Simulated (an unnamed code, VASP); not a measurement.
# Cross-check of BaLu2O4 (Pnma) between VASP and the unnamed code, part 2 of 2

Aim: how closely do two programs agree when they are given the same cell, functional and k mesh? The structure shown is the end of the unnamed-code relaxation below.

VASP 6.6.1 and the unnamed code.

So far: The starting structure; the unnamed code: relaxation, r2SCAN.

**3. VASP: single point, r2SCAN**

Level of this step: r2SCAN, 4f electrons in the core; plane waves and PAW (Ba_sv, Lu_3, O) (VASP).

The same cell, functional, mesh and smearing now go to VASP, with its own data sets.

Lines of VASP's logs that name or quote its potential files are left out.

The input, INCAR:

```
SYSTEM = BaLu2O4
PREC = Accurate
ENCUT = 660
EDIFF = 1E-06
NELM = 120
ISMEAR = -1
SIGMA = 0.01
LREAL = .FALSE.
ALGO = Normal
METAGGA = R2SCAN
LASPH = .TRUE.
NBANDS = 124
LORBIT = 11
LWAVE = .FALSE.
LCHARG = .FALSE.
ISIF = 2
GGA_COMPAT = .FALSE.
EFERMI = MIDGAP
LMIXTAU = .TRUE.
KPAR = 4
```

The input, POSCAR:

```
BaLu2O4
1.0
   10.2990557091      0.0000000000      0.0000000000
    0.0000000000      3.3785623798      0.0000000000
    0.0000000000      0.0000000000     11.9321402123
Ba Lu O
4 8 16
Direct
    0.7463558876      0.7500000000      0.8500712497
    0.7536441124      0.2500000000      0.3500712497
    0.2463558876      0.7500000000      0.6499287503
    0.2536441124      0.2500000000      0.1499287503
    0.5781470516      0.7500000000      0.1078483396
    0.5723859825      0.7500000000      0.6102948566
    0.9276140175      0.2500000000      0.1102948566
    0.9218529484      0.2500000000      0.6078483396
    0.0781470516      0.7500000000      0.3921516604
    0.0723859825      0.7500000000      0.8897051434
    0.4276140175      0.2500000000      0.3897051434
    0.4218529484      0.2500000000      0.8921516604
    0.5195201341      0.2500000000      0.2174790686
    0.5700172827      0.7500000000      0.4262054155
    0.6134408208      0.2500000000      0.9820987487
    0.7092672692      0.2500000000      0.6539547979
    0.7907327308      0.7500000000      0.1539547979
    0.8865591792      0.7500000000      0.4820987487
    0.9299827173      0.2500000000      0.9262054155
    0.9804798659      0.7500000000      0.7174790686
    0.0195201341      0.2500000000      0.2825209314
    0.0700172827      0.7500000000      0.0737945845
    0.1134408208      0.2500000000      0.5179012513
    0.2092672692      0.2500000000      0.8460452021
    0.2907327308      0.7500000000      0.3460452021
    0.3865591792      0.7500000000      0.0179012513
    0.4299827173      0.2500000000      0.5737945845
    0.4804798659      0.7500000000      0.7825209314
```

The input, KPOINTS:

```
Automatic mesh
0
Gamma
3 8 3
0 0 0
```

Potentials, in the order of the species: Ba_sv, Lu_3 and O (PBE family, release 64).

Run with:

```console
$ mpirun -np 4 vasp_std
```

Numbers of over 12 decimals in the logs are rounded to 6 here.

The program printed:

```text
[banner, memory and clock lines left out]
running    4 mpi-ranks, on    1 nodes
 distrk:  each k-point on    1 cores,    4 groups
 distr:  one band on    1 cores,    1 groups

 POSCAR found type information on POSCAR BaLuO
 POSCAR found :  3 types and      28 ions
|                                                                             |
|               ----> ADVICE to this user running VASP <----                  |
|                                                                             |
|     You have a (more or less) 'large supercell' and for larger cells it     |
|     might be more efficient to use real-space projection operators.         |
|     Therefore, try LREAL= Auto in the INCAR file.                           |
|     Mind: For very accurate calculation, you might also keep the            |
|     reciprocal projection scheme (i.e. LREAL=.FALSE.).                      |
|                                                                             |

|                                                                             |
|               ----> ADVICE to this user running VASP <----                  |
|                                                                             |
|     You enforced a specific xc type in the INCAR file but a different       |
|     [... a line on the potential file left out ...]
|     I HOPE YOU KNOW WHAT YOU ARE DOING!                                     |
|                                                                             |

 LDA part: xc-table for (None), standard interpolation
 POSCAR, INCAR and KPOINTS ok, starting setup
 FFT: planning ... GRIDC
 FFT: planning ... GRID_SOFT
 FFT: planning ... GRID
 WAVECAR not read
 entering main loop
       N       E                     dE             d eps       ncg     rms          rms(c)
DAV:   1     0.431547549749E+04    0.43155E+04   -0.82425E+04  7240   0.238E+03
DAV:   2     0.837076836159E+03   -0.34784E+04   -0.33458E+04  8424   0.109E+03
DAV:   3    -0.171357255057E+03   -0.10084E+04   -0.96766E+03  9520   0.628E+02
DAV:   4    -0.527300514851E+03   -0.35594E+03   -0.31920E+03  9680   0.354E+02
DAV:   5    -0.670760138374E+03   -0.14346E+03   -0.13855E+03  9840   0.184E+02    0.959E+01
DAV:   6    -0.643620978602E+03    0.27139E+02   -0.18081E+02  9144   0.146E+02    0.598E+01
DAV:   7    -0.612552186121E+03    0.31069E+02   -0.41170E+01  9168   0.517E+01    0.200E+01
DAV:   8    -0.639030060938E+03   -0.26478E+02   -0.14673E+01  8224   0.256E+01    0.519E+00
DAV:   9    -0.601451421679E+03    0.37579E+02   -0.91384E+00  7840   0.136E+01    0.393E+00
DAV:  10    -0.606507223859E+03   -0.50558E+01   -0.21012E+00  8168   0.832E+00    0.260E+00
DAV:  11    -0.606238135853E+03    0.26909E+00   -0.27787E-01  9328   0.218E+00    0.243E+00
DAV:  12    -0.607460825872E+03   -0.12227E+01   -0.23821E-01  7824   0.223E+00    0.136E+00
DAV:  13    -0.609313754761E+03   -0.18529E+01   -0.12455E+00  7800   0.450E+00    0.105E+00
DAV:  14    -0.609323800032E+03   -0.10045E-01   -0.10170E-01  9704   0.277E+00    0.140E+00
[...]
DAV:  20    -0.609332895488E+03   -0.82385E-03   -0.57051E-04  8752   0.145E-01    0.569E-02
DAV:  21    -0.609333157319E+03   -0.26183E-03   -0.14717E-04  7824   0.768E-02    0.803E-02
DAV:  22    -0.609333251984E+03   -0.94666E-04   -0.10523E-04  8728   0.536E-02    0.282E-02
DAV:  23    -0.609333236841E+03    0.15143E-04   -0.60622E-05  7456   0.353E-02    0.308E-02
DAV:  24    -0.609333313973E+03   -0.77132E-04   -0.26213E-05  7128   0.297E-02    0.171E-02
DAV:  25    -0.609333317877E+03   -0.39039E-05   -0.11460E-06  3656   0.210E-02    0.197E-02
DAV:  26    -0.609333319108E+03   -0.12311E-05   -0.97528E-07  3584   0.157E-02    0.212E-02
DAV:  27    -0.609333319109E+03   -0.49477E-09   -0.92046E-07  3440   0.176E-02
   1 F= -.60933332E+03 E0= -.60933332E+03  d E =0.000000E+00
```

Hardware: 4 MPI ranks of Intel Xeon Platinum 8488C (Sapphire Rapids), shared host.

Parts of OUTCAR (step 3):

```text
ion  position               nearest neighbor table
   1  0.746  0.750  0.850-  15 2.69  15 2.69  19 2.69  19 2.69  28 2.85  20 2.88  16 2.91  16 2.91
                             6 3.38  10 3.39   5 3.53  12 3.78  12 3.78   8 3.80   8 3.80   7 4.00
   2  0.754  0.250  0.350-  18 2.69  18 2.69  14 2.69  14 2.69  21 2.85  13 2.88  17 2.91  17 2.91
                             7 3.38  11 3.39   8 3.53   9 3.78   9 3.78   5 3.80   5 3.80   6 4.00
   3  0.246  0.750  0.650-  23 2.69  23 2.69  27 2.69  27 2.69  20 2.85  28 2.88  24 2.91  24 2.91
                            10 3.38   6 3.39   9 3.53   8 3.78   8 3.78  12 3.80  12 3.80  11 4.00
   4  0.254  0.250  0.150-  26 2.69  26 2.69  22 2.69  22 2.69  13 2.85  21 2.88  25 2.91  25 2.91
                            11 3.38   7 3.39  12 3.53   5 3.78   5 3.78   9 3.80   9 3.80  10 4.00
   5  0.578  0.750  0.108-  13 2.22  13 2.22  26 2.25  17 2.26  15 2.29  15 2.29  12 3.47  12 3.47
                             1 3.53   4 3.78   4 3.78   2 3.80   2 3.80
   6  0.572  0.750  0.610-  14 2.20  16 2.26  16 2.26  28 2.26  27 2.28  27 2.28   1 3.38   3 3.39
                            11 3.46  11 3.46   2 4.00   2 4.00
   7  0.928  0.250  0.110-  19 2.20  17 2.26  17 2.26  21 2.26  22 2.28  22 2.28   2 3.38   4 3.39
                            10 3.46  10 3.46   1 4.00   1 4.00
   8  0.922  0.250  0.608-  20 2.22  20 2.22  23 2.25  16 2.26  18 2.29  18 2.29   9 3.47   9 3.47
                             2 3.53   3 3.78   3 3.78   1 3.80   1 3.80
   9  0.078  0.750  0.392-  21 2.22  21 2.22  18 2.25  25 2.26  23 2.29  23 2.29   8 3.47   8 3.47
                             3 3.53   2 3.78   2 3.78   4 3.80   4 3.80
  10  0.072  0.750  0.890-  22 2.20  24 2.26  24 2.26  20 2.26  19 2.28  19 2.28   3 3.38   1 3.39
                             7 3.46   7 3.46   4 4.00   4 4.00
  11  0.428  0.250  0.390-  27 2.20  25 2.26  25 2.26  13 2.26  14 2.28  14 2.28   4 3.38   2 3.39
                             6 3.46   6 3.46   3 4.00   3 4.00
  12  0.422  0.250  0.892-  28 2.22  28 2.22  15 2.25  24 2.26  26 2.29  26 2.29   5 3.47   5 3.47
                             4 3.53   1 3.78   1 3.78   3 3.80   3 3.80
  13  0.520  0.250  0.217-   5 2.22   5 2.22  11 2.26   4 2.85   2 2.88
  14  0.570  0.750  0.426-   6 2.20  11 2.28  11 2.28   2 2.69   2 2.69
  15  0.613  0.250  0.982-  12 2.25   5 2.29   5 2.29   1 2.69   1 2.69
  16  0.709  0.250  0.654-   8 2.26   6 2.26   6 2.26   1 2.91   1 2.91
  17  0.791  0.750  0.154-   5 2.26   7 2.26   7 2.26   2 2.91   2 2.91
  18  0.887  0.750  0.482-   9 2.25   8 2.29   8 2.29   2 2.69   2 2.69
  19  0.930  0.250  0.926-   7 2.20  10 2.28  10 2.28   1 2.69   1 2.69
  20  0.980  0.750  0.717-   8 2.22   8 2.22  10 2.26   3 2.85   1 2.88
  21  0.020  0.250  0.283-   9 2.22   9 2.22   7 2.26   2 2.85   4 2.88
  22  0.070  0.750  0.074-  10 2.20   7 2.28   7 2.28   4 2.69   4 2.69
  23  0.113  0.250  0.518-   8 2.25   9 2.29   9 2.29   3 2.69   3 2.69
  24  0.209  0.250  0.846-  12 2.26  10 2.26  10 2.26   3 2.91   3 2.91
  25  0.291  0.750  0.346-   9 2.26  11 2.26  11 2.26   4 2.91   4 2.91
  26  0.387  0.750  0.018-   5 2.25  12 2.29  12 2.29   4 2.69   4 2.69
  27  0.430  0.250  0.574-  11 2.20   6 2.28   6 2.28   3 2.69   3 2.69
  28  0.480  0.750  0.783-  12 2.22  12 2.22   6 2.26   1 2.85   3 2.88

  LATTYP: Found a simple orthorhombic cell.
 ALAT       =     3.3785623798
 B/A-ratio  =     3.0483544630
 C/A-ratio  =     3.5317211497

 Subroutine GETGRP returns: Found  8 space group operations
 (whereof  2 operations were pure point group operations)

The static configuration has the point symmetry S_2 .
 The point group associated with its full space group is D_2h.

 Found     20 irreducible k-points:

   k-points           NKPTS =     20   k-points in BZ     NKDIM =     20   number of bands    NBANDS=    124

   dimension x,y,z NGX =    90 NGY =   28 NGZ =  100
   dimension x,y,z NGXF=   180 NGYF=   56 NGZF=  200

   ENCUT  =  660.0 eV  48.51 Ry    6.96 a.u.  21.57  7.08 24.99*2*pi/ulx,y,z

   NELECT =     208.0000    total number of electrons

 k-points in reciprocal lattice and weights: Automatic mesh
   0.00000000  0.00000000  0.00000000       0.014
   0.33333333  0.00000000  0.00000000       0.028
   0.00000000  0.12500000  0.00000000       0.028
   0.33333333  0.12500000  0.00000000       0.056
   0.00000000  0.25000000  0.00000000       0.028
   0.33333333  0.25000000  0.00000000       0.056
   0.00000000  0.37500000  0.00000000       0.028
   0.33333333  0.37500000  0.00000000       0.056
   0.00000000  0.50000000  0.00000000       0.014
[...]
0.00000000  0.50000000  0.33333333       0.028
   0.33333333  0.50000000  0.33333333       0.056

 average (electrostatic) potential at core
       1 -40.6084       2 -40.6084       3 -40.6084       4 -40.6084       5 -35.2619
       6 -35.4413       7 -35.4413       8 -35.2619       9 -35.2619      10 -35.4413
      11 -35.4413      12 -35.2619      13 -74.6210      14 -74.6548      15 -74.5861
      16 -74.8336      17 -74.8336      18 -74.5861      19 -74.6548      20 -74.6210
      21 -74.6210      22 -74.6548      23 -74.5861      24 -74.8336      25 -74.8336
      26 -74.5861      27 -74.6548      28 -74.6210

 E-fermi :   3.3881

 k-point     1 :       0.0000    0.0000    0.0000
  band No.  band energies     occupation
    ...
    100       1.2636      2.00000
    101       1.3090      2.00000
    102       1.3817      2.00000
    103       1.4173      2.00000
    104       1.4693      2.00000
    105       5.3069      0.00000
    106       5.9963      0.00000
    107       6.1204      0.00000
    108       6.1710      0.00000
    109       6.8334      0.00000
    ...

 k-point     2 :       0.3333    0.0000    0.0000
  band No.  band energies     occupation
    ...
    100       1.2686      2.00000
    101       1.2765      2.00000
    102       1.2837      2.00000
    103       1.3849      2.00000
    104       1.4353      2.00000
    105       5.4477      0.00000
    106       5.7662      0.00000
    107       6.1316      0.00000
    108       6.1659      0.00000
    109       7.0967      0.00000
    ...

 k-point     3 :       0.0000    0.1250    0.0000
  band No.  band energies     occupation
    ...
    100       1.0993      2.00000
    101       1.2012      2.00000
    102       1.3067      2.00000
    103       1.3556      2.00000
    104       1.3752      2.00000
    105       5.9087      0.00000
    106       6.5103      0.00000
    107       6.6864      0.00000
    108       6.7079      0.00000
    109       7.2151      0.00000
    ...

  Total       -5.1833357     -6.3310836     -6.3265663      0.0000000      0.0000000      0.0000000
  in kB      -20.0019447    -24.4309827    -24.4135508      0.0000000      0.0000000      0.0000000
  external PRESSURE =     -22.9488260 kB  Pullay stress =       0.0000000 kB

  energy-cutoff  :      660.00
  volume of cell :      415.19
      direct lattice vectors                 reciprocal lattice vectors
    10.299055709  0.000000000  0.000000000     0.097096280  0.000000000  0.000000000
     0.000000000  3.378562380  0.000000000     0.000000000  0.295983879  0.000000000
     0.000000000  0.000000000 11.932140212     0.000000000  0.000000000  0.083807262

 POSITION                                       TOTAL-FORCE (eV/Angst)
 -----------------------------------------------------------------------------------
      7.68676      2.53392     10.14317         0.009872      0.000000     -0.054139
      7.76182      0.84464      4.17710        -0.009872      0.000000     -0.054139
      2.53723      2.53392      7.75504         0.009872     -0.000000      0.054139
      2.61229      0.84464      1.78897        -0.009872      0.000000      0.054139
      5.95437      2.53392      1.28686        -0.079096      0.000000     -0.069459
      5.89504      2.53392      7.28212        -0.148196     -0.000000     -0.073297
      9.55355      0.84464      1.31605         0.148196      0.000000     -0.073297
      9.49421      0.84464      7.25293         0.079096      0.000000     -0.069459
      0.80484      2.53392      4.67921        -0.079096     -0.000000      0.069459
      0.74551      2.53392     10.61609        -0.148196     -0.000000      0.073297
      4.40402      0.84464      4.65002         0.148196      0.000000      0.073297
      4.34469      0.84464     10.64528         0.079096      0.000000      0.069459
      5.35057      0.84464      2.59499         0.039390      0.000000     -0.098870
      5.87064      2.53392      5.08554        -0.323456      0.000000      0.218363
      6.31786      0.84464     11.71854        -0.298711      0.000000      0.233446
      7.30478      0.84464      7.80308        -0.058111      0.000000     -0.170492
      8.14380      2.53392      1.83701         0.058111      0.000000     -0.170492
      9.13072      2.53392      5.75247         0.298711      0.000000      0.233446
      9.57794      0.84464     11.05161         0.323456      0.000000      0.218363
     10.09802      2.53392      8.56106        -0.039390      0.000000     -0.098870
      0.20104      0.84464      3.37108         0.039390     -0.000000      0.098870
      0.72111      2.53392      0.88053        -0.323456     -0.000000     -0.218363
      1.16833      0.84464      6.17967        -0.298711     -0.000000     -0.233446
      2.15526      0.84464     10.09513        -0.058111      0.000000      0.170492
      2.99427      2.53392      4.12906         0.058111      0.000000      0.170492
      3.98119      2.53392      0.21360         0.298711     -0.000000     -0.233446
      4.42842      0.84464      6.84660         0.323456      0.000000     -0.218363
      4.94849      2.53392      9.33715        -0.039390      0.000000      0.098870
 -----------------------------------------------------------------------------------
    total drift:                               -0.000000     -0.000000     -0.000000

  FREE ENERGIE OF THE ION-ELECTRON SYSTEM (eV)
  ---------------------------------------------------
  free  energy   TOTEN  =      -609.3333191085 eV

  energy  without entropy=     -609.3333191085  energy(sigma->0) =     -609.33331911

 total charge
# of ion       s       p       d       tot
------------------------------------------
    1        2.024   5.652   0.345   8.021
    2        2.024   5.652   0.345   8.021
    3        2.024   5.652   0.345   8.021
    4        2.024   5.652   0.345   8.021
    5        0.369   6.797   1.097   8.263
    6        0.366   6.784   1.094   8.245
    7        0.366   6.784   1.094   8.245
    8        0.369   6.797   1.097   8.263
    9        0.369   6.797   1.097   8.263
   10        0.366   6.784   1.094   8.245
   11        0.366   6.784   1.094   8.245
   12        0.369   6.797   1.097   8.263
   13        1.553   3.507   0.000   5.060
   14        1.555   3.519   0.000   5.074
   15        1.554   3.509   0.000   5.063
   16        1.552   3.490   0.000   5.042
   17        1.552   3.490   0.000   5.042
   18        1.554   3.509   0.000   5.063
   19        1.555   3.519   0.000   5.074
   20        1.553   3.507   0.000   5.060
   21        1.553   3.507   0.000   5.060
   22        1.555   3.519   0.000   5.074
   23        1.554   3.509   0.000   5.063
   24        1.552   3.490   0.000   5.042
   25        1.552   3.490   0.000   5.042
   26        1.554   3.509   0.000   5.063
   27        1.555   3.519   0.000   5.074
   28        1.553   3.507   0.000   5.060
--------------------------------------------------
tot         35.894 133.032  10.147 179.073

[... 3 further parts left out ...]
```

The data set Lu_3 holds the 4f electrons frozen in the core, so no f bands or f moments appear. Harder data sets than Ba_sv exist (the GW ones), and pressures, volumes and forces can shift noticeably with them.

**4. Comparison**

Known differences besides the potentials themselves: VASP keeps PBE cores, the unnamed code makes them for the functional; the data sets hold 336 valence electrons in the unnamed code (on its PAW soft_1 files) and 208 in VASP; the cutoff is 500 eV in the unnamed code and 660 eV in VASP; the unnamed code's pressure holds a Pulay correction, VASP's none. Total energies have different zeros and are not compared.

The two programs side by side:

```csv
quantity,unnamed code,VASP,difference
pressure (GPa),0.00,-2.29,+2.29
gap on the k mesh (eV),3.543,3.838,-0.294
```

Forces on 7 of the 28 atoms, those with the largest forces and the largest differences (eV/Å; atoms numbered as in POSCAR):

```csv
atom,"unnamed code x, y, z","VASP x, y, z"
O14,"0.002, 0.000, 0.001","-0.323, 0.000, 0.218"
O15,"0.001, 0.000, -0.001","-0.299, 0.000, 0.233"
O18,"-0.001, 0.000, -0.001","0.299, 0.000, 0.233"
O19,"-0.002, 0.000, 0.001","0.323, 0.000, 0.218"
O22,"0.002, 0.000, -0.001","-0.323, 0.000, -0.218"
O23,"0.001, 0.000, 0.001","-0.299, 0.000, -0.233"
O27,"-0.002, 0.000, -0.001","0.323, 0.000, -0.218"
```

The forces differ by 135 meV/Å r.m.s., where the r.m.s. force is 0.001 eV/Å in the unnamed code and 0.135 eV/Å in VASP: the atoms lie near their places of rest in the unnamed code, so a percentage would say little (all taken over all components). A gap on the mesh is an upper bound, since the band edges may lie between its points. VASP's last cycles still show a density residual of 2e-03, so its state may not be settled.

**5. Outcome**

```
r.m.s. force difference (single point, r2SCAN)         : 135 meV/Å
difference in pressure (single point, r2SCAN)          : 2.3 GPa
difference in gap on the k mesh (single point, r2SCAN) : -0.29 eV
```

What this shows: The r.m.s. force difference is 135 meV/Å (single point, r2SCAN), beyond the 12 meV/Å picked in this series as the mark of a large difference. The data sets hold unlike numbers of valence electrons (336 in the unnamed code and 208 in VASP), so part of the differences may come from the potentials. By the marks of this series, far apart in the single point, r2SCAN pair: the r.m.s. force difference, 135 meV/Å, the difference in pressure, 2.3 GPa and the difference in gap on the k mesh, -0.29 eV. What causes the difference of the single point, r2SCAN pair stays open here. Such differences can come from data sets, numerical settings and the points named under the comparisons, not from the functional's error against experiment.

[Lines on the potential files, build, host, timing and source positions are cut from VASP's logs without a mark.]

[Logs are printed without paths, hosts, clocks, repeated set-up lines and the standing remarks that a program may print on its own settings, such as how far it seeks lower states.]

[Hosts, paths, dates, database ids (printed as entryN), source tags and the programs' standing remarks are cut or masked in the printed files.]

[VASP runs that did not converge can be left out without a line of their own.]
